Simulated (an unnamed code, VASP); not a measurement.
## TaC (Tantalcarbide) in two plane-wave programs

Aim: how closely do two programs agree when they are given the same cell, functional and k mesh? The cell is taken from a series of VASP runs on this material, whose earlier steps may have relaxed, scaled or displaced it; both programs get it as it stands.

Method: plane waves, with VASP 6.6.1 beside it; zone-centre phonons at PBEsol and zone-centre phonons at PBEsol with D3(BJ), in the unnamed code.

### 1. Set-up

Symmetry: Fm-3m, No. 225, cubic system. The conventional cell has a = 4.444 Å, b = 4.444 Å, c = 4.444 Å, α = 90.00°, β = 90.00°, γ = 90.00°. Ta has 6 C at 2.22 Å nearest. Nearest to C lie 6 Ta at 2.22 Å. Farther neighbours are not listed.

As a file:

```xyz
2
Lattice="0.0000 2.2218 2.2218 2.2218 0.0000 2.2218 2.2218 2.2218 0.0000" Properties=species:S:1:pos:R:3 pbc="T T T"
Ta    0.0000    0.0000    0.0000
C     2.2218    2.2218    2.2218
```

### 2. VASP: zone-centre phonons, PBEsol

Second derivatives magnify differences that forces hide, and they need a tight electronic threshold.

Lines of VASP's logs that name or quote its potential files are left out.

INCAR

```
SYSTEM = TaC
PREC = Accurate
ENCUT = 520
EDIFF = 1E-08
NELM = 100
ISMEAR = 1
SIGMA = 0.15
LREAL = .FALSE.
ALGO = Normal
GGA = PS
NBANDS = 13
LASPH = .TRUE.
LORBIT = 11
LWAVE = .FALSE.
LCHARG = .FALSE.
KPAR = 8
IBRION = 8
ISIF = 2
```

POSCAR

```
TaC
1.0
    0.0000000000      2.2218427409      2.2218427409
    2.2218427409      0.0000000000      2.2218427409
    2.2218427409      2.2218427409      0.0000000000
Ta C
1 1
Direct
    0.0000000000      0.0000000000      0.0000000000
    0.5000000000      0.5000000000      0.5000000000
```

KPOINTS

```
Automatic mesh
0
Gamma
18 18 18
0 0 0
```

Potentials, in the order of the species: Ta_pv and C (PBE family, release 64).

Command:

```bash
mpirun -np 8 vasp_std
```

Numbers of over 12 decimals in the logs are rounded to 6 here.

The log of the run:

```text
[banner, memory and clock lines left out]
running    8 mpi-ranks, on    1 nodes
 distrk:  each k-point on    1 cores,    8 groups
 distr:  one band on    1 cores,    1 groups

 POSCAR found type information on POSCAR TaC
 POSCAR found :  2 types and       2 ions
|                                                                             |
|           W    W    AA    RRRRR   N    N  II  N    N   GGGG   !!!           |
|           W    W   A  A   R    R  NN   N  II  NN   N  G    G  !!!           |
|           W    W  A    A  R    R  N N  N  II  N N  N  G       !!!           |
|           W WW W  AAAAAA  RRRRR   N  N N  II  N  N N  G  GGG   !            |
|           WW  WW  A    A  R   R   N   NN  II  N   NN  G    G                |
|           W    W  A    A  R    R  N    N  II  N    N   GGGG   !!!           |
|                                                                             |
|     For optimal performance we recommend to set                             |
|       NCORE = 2 up to number-of-cores-per-socket                            |
|     NCORE specifies how many cores store one orbital (NPAR=cpu/NCORE).      |
|     This setting can greatly improve the performance of VASP for DFT.       |
|     The default, NCORE=1 might be grossly inefficient on modern             |
|     multi-core architectures or massively parallel machines. Do your        |
|     Unfortunately you need to use the default for GW and RPA                |
|     calculations (for HF NCORE is supported but not extensively tested      |
|     yet).                                                                   |
|                                                                             |

|                                                                             |
|               ----> ADVICE to this user running VASP <----                  |
|                                                                             |
|     You enforced a specific xc type in the INCAR file but a different       |
|     [... a line on the potential file left out ...]
|     I HOPE YOU KNOW WHAT YOU ARE DOING!                                     |
|                                                                             |

 LDA part: xc-table for (Slater+PW92), standard interpolation
 POSCAR, INCAR and KPOINTS ok, starting setup
 FFT: planning ... GRIDC
 FFT: planning ... GRID_SOFT
 FFT: planning ... GRID
 WAVECAR not read
 entering main loop
       N       E                     dE             d eps       ncg     rms          rms(c)
DAV:   2    -0.239440814037E+02   -0.10384E+03   -0.99024E+02  6188   0.298E+02
DAV:   3    -0.267533409923E+02   -0.28093E+01   -0.27849E+01  6111   0.446E+01
DAV:   4    -0.267732786641E+02   -0.19938E-01   -0.19929E-01  5696   0.400E+00
DAV:   5    -0.267734040954E+02   -0.12543E-03   -0.12543E-03  6093   0.293E-01    0.252E+01
DAV:   6    -0.235910907448E+02    0.31823E+01   -0.83565E+00  5882   0.260E+01    0.952E+00
DAV:   7    -0.235521109648E+02    0.38980E-01   -0.41258E-01  5930   0.493E+00    0.607E+00
DAV:   8    -0.235229791608E+02    0.29132E-01   -0.10294E-01  5985   0.243E+00    0.108E+00
DAV:   9    -0.235183837698E+02    0.45954E-02   -0.13047E-02  5915   0.724E-01    0.123E-01
DAV:  10    -0.235183539658E+02    0.29804E-04   -0.83751E-04  6364   0.348E-01    0.498E-02
DAV:  11    -0.235182886340E+02    0.65332E-04   -0.10484E-04  5955   0.977E-02    0.115E-02
DAV:  12    -0.235182882924E+02    0.34152E-06   -0.16038E-05  6185   0.337E-02    0.462E-03
DAV:  13    -0.235182877498E+02    0.54259E-06   -0.45745E-07  6082   0.648E-03    0.410E-03
DAV:  14    -0.235182877218E+02    0.27996E-07   -0.12944E-07  6020   0.264E-03    0.556E-04
DAV:  15    -0.235182877232E+02   -0.13088E-08   -0.43270E-09  2910   0.550E-04
   1 F= -.23518288E+02 E0= -.23517505E+02  d E =-.234668E-02
 Linear response reoptimize wavefunctions to high precision
DAV:   1    -0.235182877249E+02   -0.17519E-08   -0.11577E-09  4463   0.271E-04
DAV:   2    -0.235182877249E+02   -0.37517E-10   -0.91194E-11  2605   0.781E-05
 Linear response DOF=           2
 Linear response progress:
  Degree of freedom:   1/  2
       N       E                     dE             d eps       ncg     rms          rms(c)
RMM:   1    -0.141642244987E+00   -0.14164E+00    0.10909E+01 12898   0.265E+01
RMM:   2    -0.170705719963E+00   -0.29063E-01   -0.28209E-02 19474   0.160E+00    0.121E-01
RMM:   3    -0.169677905175E+00    0.10278E-02   -0.16906E-03 22862   0.303E-01    0.590E-02
RMM:   4    -0.168891842077E+00    0.78606E-03   -0.25957E-04 24340   0.122E-01    0.208E-02
RMM:   5    -0.168644349239E+00    0.24749E-03   -0.24113E-05 24833   0.286E-02    0.443E-03
RMM:   6    -0.168632521780E+00    0.11827E-04   -0.31515E-06 23805   0.944E-03    0.989E-04
RMM:   7    -0.168628308781E+00    0.42130E-05   -0.26207E-06 25472   0.317E-03    0.368E-04
RMM:   8    -0.168629140780E+00   -0.83200E-06   -0.10428E-06 24846   0.134E-03    0.108E-04
RMM:   9    -0.168630277836E+00   -0.11371E-05   -0.66734E-07 24452   0.609E-04    0.472E-05
RMM:  10    -0.168630676524E+00   -0.39869E-06   -0.30883E-07 24732   0.320E-04    0.237E-05
RMM:  11    -0.168630969719E+00   -0.29319E-06   -0.17805E-07 24419   0.187E-04    0.423E-06
RMM:  12    -0.168630993538E+00   -0.23820E-07   -0.89261E-08 26017   0.962E-05    0.146E-06
RMM:  13    -0.168631003264E+00   -0.97253E-08   -0.60776E-08 24915   0.538E-05    0.173E-06
 first order change of Fermi-energy   0.21807E-03
 force on displaced ion       1 direction 1 : -13.051   0.000   0.000
 Linear response progress:
  Degree of freedom:   2/  2
       N       E                     dE             d eps       ncg     rms          rms(c)
RMM:   1    -0.123904569309E+00   -0.12390E+00    0.33230E-02 27407   0.213E+00
RMM:   2    -0.119593173827E+00    0.43114E-02   -0.33748E-03 21535   0.398E-01    0.149E-01
RMM:   3    -0.119915041297E+00   -0.32187E-03   -0.81175E-04 18888   0.178E-01    0.703E-02
RMM:   4    -0.120765704000E+00   -0.85066E-03   -0.43772E-04 19974   0.125E-01    0.169E-02
RMM:   5    -0.120798177519E+00   -0.32474E-04   -0.18070E-05 22145   0.329E-02    0.317E-03
RMM:   6    -0.120808135372E+00   -0.99579E-05   -0.13774E-06 22141   0.762E-03    0.125E-03
RMM:   7    -0.120799697620E+00    0.84378E-05   -0.15713E-07 22618   0.235E-03    0.218E-04
RMM:   8    -0.120801923759E+00   -0.22261E-05   -0.42874E-08 22962   0.758E-04    0.117E-04
RMM:   9    -0.120800811171E+00    0.11126E-05    0.10981E-08 22603   0.287E-04    0.166E-05
RMM:  10    -0.120800696337E+00    0.11483E-06   -0.31453E-08 25350   0.895E-05    0.865E-06
RMM:  11    -0.120800763869E+00   -0.67532E-07   -0.11785E-08 23669   0.273E-05    0.164E-06
RMM:  12    -0.120800782510E+00   -0.18641E-07    0.27751E-09 23242   0.946E-06    0.863E-07
RMM:  13    -0.120800782464E+00    0.46001E-10   -0.10199E-09 14551   0.301E-06    0.372E-07
 first order change of Fermi-energy   0.14030E-03
 force on displaced ion       2 direction 1 : -13.050   0.000   0.000
 Linear response finished
```

OUTCAR, selected parts (step 2):

```text
ion  position               nearest neighbor table
   1  0.000  0.000  0.000-   2 2.22   2 2.22   2 2.22   2 2.22   2 2.22   2 2.22
   2  0.500  0.500  0.500-   1 2.22   1 2.22   1 2.22   1 2.22   1 2.22   1 2.22

  LATTYP: Found a face centered cubic cell.
 ALAT       =     4.4436854818

 Subroutine GETGRP returns: Found 48 space group operations
 (whereof 48 operations were pure point group operations)

The static configuration has the point symmetry O_h .

 Found    195 irreducible k-points:

   k-points           NKPTS =    195   k-points in BZ     NKDIM =    195   number of bands    NBANDS=     13

   dimension x,y,z NGX =    24 NGY =   24 NGZ =   24
   dimension x,y,z NGXF=    48 NGYF=   48 NGZF=   48

   ENCUT  =  520.0 eV  38.22 Ry    6.18 a.u.   5.84  5.84  5.84*2*pi/ulx,y,z

   NELECT =      15.0000    total number of electrons

 k-points in reciprocal lattice and weights: Automatic mesh
   0.00000000  0.00000000  0.00000000       0.000
   0.05555556  0.00000000  0.00000000       0.001
   0.11111111  0.00000000  0.00000000       0.001
   0.16666667  0.00000000  0.00000000       0.001
   0.22222222  0.00000000  0.00000000       0.001
   0.27777778  0.00000000  0.00000000       0.001
   0.33333333  0.00000000  0.00000000       0.001
   0.38888889  0.00000000  0.00000000       0.001
   0.44444444  0.00000000  0.00000000       0.001
[...]
-0.27777778  0.44444444  0.22222222       0.004
  -0.27777778  0.50000000  0.22222222       0.002

 average (electrostatic) potential at core
       1 -34.9108       2 -46.8375

  Total       -0.0008029     -0.0008029     -0.0008029     -0.0000000      0.0000000     -0.0000000
  in kB       -0.0586398     -0.0586398     -0.0586398     -0.0000000      0.0000000     -0.0000000
  external PRESSURE =      -0.0586398 kB  Pullay stress =       0.0000000 kB

  energy-cutoff  :      520.00
  volume of cell :       21.94
      direct lattice vectors                 reciprocal lattice vectors
     0.000000000  2.221842741  2.221842741    -0.225038429  0.225038429  0.225038429
     2.221842741  0.000000000  2.221842741     0.225038429 -0.225038429  0.225038429
     2.221842741  2.221842741  0.000000000     0.225038429  0.225038429 -0.225038429

 POSITION                                       TOTAL-FORCE (eV/Angst)
 -----------------------------------------------------------------------------------
      0.00000      0.00000      0.00000        -0.000000     -0.000000      0.000000
      2.22184      2.22184      2.22184         0.000000      0.000000     -0.000000
 -----------------------------------------------------------------------------------
    total drift:                                0.000000     -0.000000     -0.000000

 Eigenvectors and eigenvalues of the dynamical matrix
 ----------------------------------------------------

   1 f  =   16.827795 THz   105.732151 2PiTHz  561.314805 cm-1    69.594135 meV
             X         Y         Z           dx          dy          dz
      0.000000  0.000000  0.000000     0.000000    0.249497    0.000000
      2.221843  2.221843  2.221843     0.000000   -0.968376    0.000000

   2 f  =   16.827795 THz   105.732151 2PiTHz  561.314805 cm-1    69.594135 meV
             X         Y         Z           dx          dy          dz
      0.000000  0.000000  0.000000    -0.249497    0.000000    0.000000
      2.221843  2.221843  2.221843     0.968376    0.000000    0.000000

   3 f  =   16.827795 THz   105.732151 2PiTHz  561.314805 cm-1    69.594135 meV
             X         Y         Z           dx          dy          dz
      0.000000  0.000000  0.000000     0.000000    0.000000   -0.249497
      2.221843  2.221843  2.221843     0.000000    0.000000    0.968376

   4 f/i=    0.000078 THz     0.000490 2PiTHz    0.002603 cm-1     0.000323 meV
             X         Y         Z           dx          dy          dz
      0.000000  0.000000  0.000000     0.968376    0.000000    0.000000
      2.221843  2.221843  2.221843     0.249497    0.000000    0.000000

   5 f/i=    0.000078 THz     0.000490 2PiTHz    0.002603 cm-1     0.000323 meV
             X         Y         Z           dx          dy          dz
      0.000000  0.000000  0.000000     0.000000    0.000000    0.968376
      2.221843  2.221843  2.221843     0.000000    0.000000    0.249497

   6 f/i=    0.000078 THz     0.000490 2PiTHz    0.002603 cm-1     0.000323 meV
             X         Y         Z           dx          dy          dz
      0.000000  0.000000  0.000000     0.000000   -0.968376    0.000000
      2.221843  2.221843  2.221843     0.000000   -0.249497    0.000000

 ELASTIC MODULI CONTR FROM IONIC RELAXATION (kBar)
 Direction    XX          YY          ZZ          XY          YZ          ZX
 --------------------------------------------------------------------------------
 XX           0.0000      0.0000      0.0000      0.0000      0.0000      0.0000
 YY           0.0000      0.0000      0.0000      0.0000      0.0000      0.0000
 ZZ           0.0000      0.0000      0.0000      0.0000      0.0000      0.0000
 XY           0.0000      0.0000      0.0000      0.0000      0.0000      0.0000
 YZ           0.0000      0.0000      0.0000      0.0000      0.0000      0.0000
 ZX           0.0000      0.0000      0.0000      0.0000      0.0000      0.0000
 --------------------------------------------------------------------------------
```

This run has no spin polarisation. Its electron count is odd, so without a moment it is a metal by construction. Energies printed during the response cycles are not total energies of the cell. The PAW data sets were made with PBE, which is usual practice but a small mismatch for other functionals.

### 3. The unnamed code: zone-centre phonons, PBEsol

The unnamed code runs on its default PAW (the set named soft_2) files.

The same cell, functional, mesh and smearing now go to the unnamed code, which takes its cutoff from its data sets.

input.yaml

```yaml
crystal:
  lattice:
    - [0.0, 2.2218427409, 2.2218427409]
    - [2.2218427409, 0.0, 2.2218427409]
    - [2.2218427409, 2.2218427409, 0.0]
  atoms:
    - { symbol: Ta, position: [0.0, 0.0, 0.0] }
    - { symbol: C, position: [0.5, 0.5, 0.5] }
hamiltonian:
  xc: pbesol
  pseudopotentials: { kind: paw }
kpoints:
  mp_grid: { grid: [18, 18, 18] }
scf:
  occupations: { method: methfessel_paxton, width: 0.15 }
phonons:
  method: dfpt
  qpoints: [[0, 0, 0]]
```

Command:

```bash
dft run input.yaml --threads 4 --pin off --max-ram 9216MiB --backend cpu --events-out ev --progress --plain --runs-dir out
```

The log of the run:

```text
Engine: dft, aarch64-unknown-linux-gnu
Pseudopotentials: kind: paw
Pseudopotential: Ta, paw, valence charge 13, recommended cutoff 420 eV (normal), Ta.paw
Pseudopotential: C, paw, valence charge 4, recommended cutoff 420 eV (normal), C.paw
Functional definition: PBEsol
  exchange = pbesol_x
  correlation = pbesol_c
Crystal: 2 atoms, lattice volume = 21.937 Å³
Basis set: ecut = 420 eV, 411 PW (Γ), exchange–correlation on 48×48×48 points (8 copies of the dense FFT grid, shifted against one another)
Bands: 13, of which v1, the nominal top of the filled ones, is band 9 counted from 1 (8 counted from 0)
Symmetry: 48 space group operations
k-points: 480 of 5832 (irreducible under 8 space group operations, time reversal used)
Non-local potential: Ta, projectors of the file, l = 0: 3, l = 1: 2, l = 2: 2, l = 3: 1
Non-local potential: C, projectors of the file, l = 0: 2, l = 1: 2, l = 2: 1
PAW form: soft (Blöchl's): semilocal exchange-correlation on the pseudo side does not see the compensation charge
PAW frozen core: Ta, regenerated for the run's functional, and the local potential with it (the file was generated under x = pbe(κ = 0.804, μ = 0.219515), c = pbe(β = 0.066725))
PAW frozen core: C, regenerated for the run's functional, and the local potential with it (the file was generated under x = pbe(κ = 0.804, μ = 0.219515), c = pbe(β = 0.066725))
PAW one-centre angular grid: Ta, 590 points (default); XC on 64 Gauss nodes
PAW one-centre angular grid: C, 110 points (default); XC on 64 Gauss nodes
Initial density: superposition of atomic densities (neutral atoms: chi_scale 0, normalization atom), corrected by the library's trained network
Initial wavefunctions: pseudopotential atomic-orbital guess
Functional: x = pbesol(κ = 0.804, μ = 0.123457), c = pbesol(β = 0.046)
SCF iter   1: F=—  HF=-10054.544771 eV  |F-HF|=—  |Δ(HF+E_count)|=         —  Δρ=8.90e-3  dr2=2.08e-2  ethr=1.77e-3  ⟨swp⟩=5.2  Hψ=73492  notcnv=0  defer=282
automatic band count: the SCF goes on with 17 bands, as 13 were too few: they end inside the smearing window of the response
preconditioner: auto → none  [metal: Δε(μ)=0.007 eV  Ē_g=14.701 eV  σ=0.150 eV  W_gap=0.04  n_scr=8 (ndim 8)  ℏωp=23.8 eV  f_vac=0.000  D(μ)=1.12/eV (n_scr^D=14)  sad-step TF]
SCF iter   2: F=—  HF=-10054.542171 eV  |F-HF|=—  |Δ(HF+E_count)|=   2.60e-3  S|Δr|=    0.00e0  Δρ=6.23e-3  dr2=1.07e-2  ethr=1.22e-4  ⟨swp⟩=1.0  Hψ=12000  notcnv=0  defer=281
SCF iter   3: F=—  HF=-10054.539680 eV  |F-HF|=—  |Δ(HF+E_count)|=   2.49e-3  S|Δr|=    0.00e0  Δρ=7.56e-4  dr2=8.80e-5  ethr=6.30e-5  ⟨swp⟩=1.8  Hψ=7760  notcnv=0  defer=281
SCF iter   4: F=—  HF=-10054.539632 eV  |F-HF|=—  |Δ(HF+E_count)|=   4.83e-5  S|Δr|=    0.00e0  Δρ=1.25e-4  dr2=2.80e-6  ethr=5.18e-7  ⟨swp⟩=2.1  Hψ=8664  notcnv=0  defer=281
SCF iter   5: F=—  HF=-10054.539632 eV  |F-HF|=—  |Δ(HF+E_count)|=   3.61e-7  S|Δr|=    0.00e0  Δρ=2.28e-5  dr2=1.18e-7  ethr=1.65e-8  ⟨swp⟩=2.3  Hψ=9221  notcnv=0  defer=281
SCF iter   6: F=—  HF=-10054.539632 eV  |F-HF|=—  |Δ(HF+E_count)|=   3.16e-7  S|Δr|=    0.00e0  Δρ=2.64e-6  dr2=7.53e-10  ethr=6.97e-10  ⟨swp⟩=1.9  Hψ=8225  notcnv=0  defer=281
SCF iter   7: F=-10054.539632 eV  HF=-10054.539632 eV  |F-HF|=3.64e-12  |Δ(HF+E_count)|=  1.06e-10  S|Δr|=    0.00e0  Δρ=1.05e-7  dr2=1.26e-12  ethr=1.00e-12  ⟨swp⟩=8.3  Hψ=42297  notcnv=0
SCF 1 converged in 7 iterations: F = -10054.539632 eV  dr2 = 1.26e-12
  greatest PAW one-centre occupation: 1.000 electrons in one spin orbital (limit 2), on the Ta atom at site 0 (counted from 0), in its partial waves of l = 0
DFPT response loops at Γ: preconditioner auto → Kerker (q_TF=auto, 2.615 Å⁻¹) (partly filled bands, converged f_vac=0.000); β = 1.00, the filter's whole step (`scf.mixing.beta` (0.50) is not read by the response loops under this deck's `scf.mixing.preconditioner`; to damp them name `kerker` or `kerker_dos`, under which they read `scf.mixing.beta`, and type it under 1.00, their step now; both keys bind the ground state too); Broyden in place of MSR1
SCF converged after 7 iterations
Stability not checked: this state was not tested for a lower state beside it, because cold or Methfessel-Paxton smearing, or corrected tetrahedra, fill the levels in a way that the test cannot read (fill_not_monotonic; see scf.lower_state_search)
Free energy (F): -10054.539632 eV
Harris-Foulkes:  -10054.539632 eV  (|F-HF|=3.64e-12)
Internal energy: -10054.537302 eV  (E = F + TS)
E sigma→0 (E₀):  -10054.539049 eV
Entropy (-TS):   -0.002330 eV (-1.165 meV/atom)
Fermi energy:    20.008294 eV
--- Per-component energies (eV) ---
  E_band       = -63.566671
  E_kinetic    = 457.217701
  E_local      = -550.079921  (includes V_loc(G=0)·N_el)
  E_nonlocal   = 43.814682
  E_hartree    = 186.636695
  E_xc         = -266.443636
  E_vxc        = -265.432655  (∫ρ·V_xc dr)
  E_paw        = -8368.008654  (= ΣΔE_a)
  E_vpaw       = -122.360026  (= ΣTr[D̂ρ^β])
  E_aug_tail   = 0.000134  (compensation charges beyond the density's cutoff)
  E_ewald      = -1557.909049
  E_core_change = 0.234747  (= ΣΔE_core)
  E_smearing   = -0.002330  (= −TS)
  E_closure    = 0.000000  (closes the sum)
  Σ components = -10054.539632   (vs F -10054.539632, Δ=0.00e0)
--- Band table (eV; the first three rows and the last of 480) ---
  k-point 0: bands = [... 5 lower, 18.6611, 18.6611, 18.6611, 19.5756, 19.5756, 19.5756, 20.6864, 20.6864, ... 4 higher]
  k-point 1: bands = [... 5 lower, 18.1712, 18.4879, 18.4879, 19.2063, 19.2063, 19.8764, 21.4036, 21.4036, ... 4 higher]
  k-point 2: bands = [... 5 lower, 17.2841, 17.7632, 17.7632, 19.2682, 19.2682, 20.2597, 22.5847, 22.5847, ... 4 higher]
  k-point 479: bands = [... 5 lower, 14.7979, 14.9995, 15.0431, 21.1366, 22.1731, 24.1986, 25.0024, 26.5670, ... 4 higher]
--- Phonons (Γ-DFPT): 2 representative perturbations + reference, on 480 of 5832 k-points (Σ response iterations 6) ---
  k mesh reduced under 8 symmetry operations, with k and −k counted as one. Each operation leaves every solved perturbation unchanged. A smaller set is not used because it would not reduce the number of displacements times k-points to solve
  ASR residual: 6.432e-5 → 0.000e0 eV/Å²; symmetrization residual: 1.210e-7 eV/Å²
  ASR residual per site (eV/Å²): 6.43e-5 2.82e-5
  Γ frequencies (cm⁻¹): 0.00 0.00 0.00 560.32 560.32 560.32
  non-analytic LO–TO correction: not included (Born effective charges unavailable; polar crystals: no LO–TO splitting at Γ)
--- Phonons (arbitrary-q DFPT): 1 explicit q-point ---
  q = [0, 0, 0] (of the zone-centre solve; hermiticity 1.86e-8, symmetrization 1.11e-14): -0.00 0.00 0.00 560.32 560.32 560.32
  sum rule: each row above includes the acoustic sum rule's correction from the zone centre's row sums; it moved no ω² by more than (0.80 cm⁻¹)²
```

The job ended after 20 s (4 threads of Arm Neoverse N1, shared host; peak memory 0.67 GiB).

[end of part 1 of 2]

[Lines on the potential files, build, host, timing and source positions are cut from VASP's logs without a mark.]

[Logs are printed without paths, hosts, clocks, repeated set-up lines and the standing remarks that a program may print on its own settings, such as how far it seeks lower states.]

[Hosts, paths, dates, database ids (printed as entryN), source tags and the programs' standing remarks are cut or masked in the printed files.]
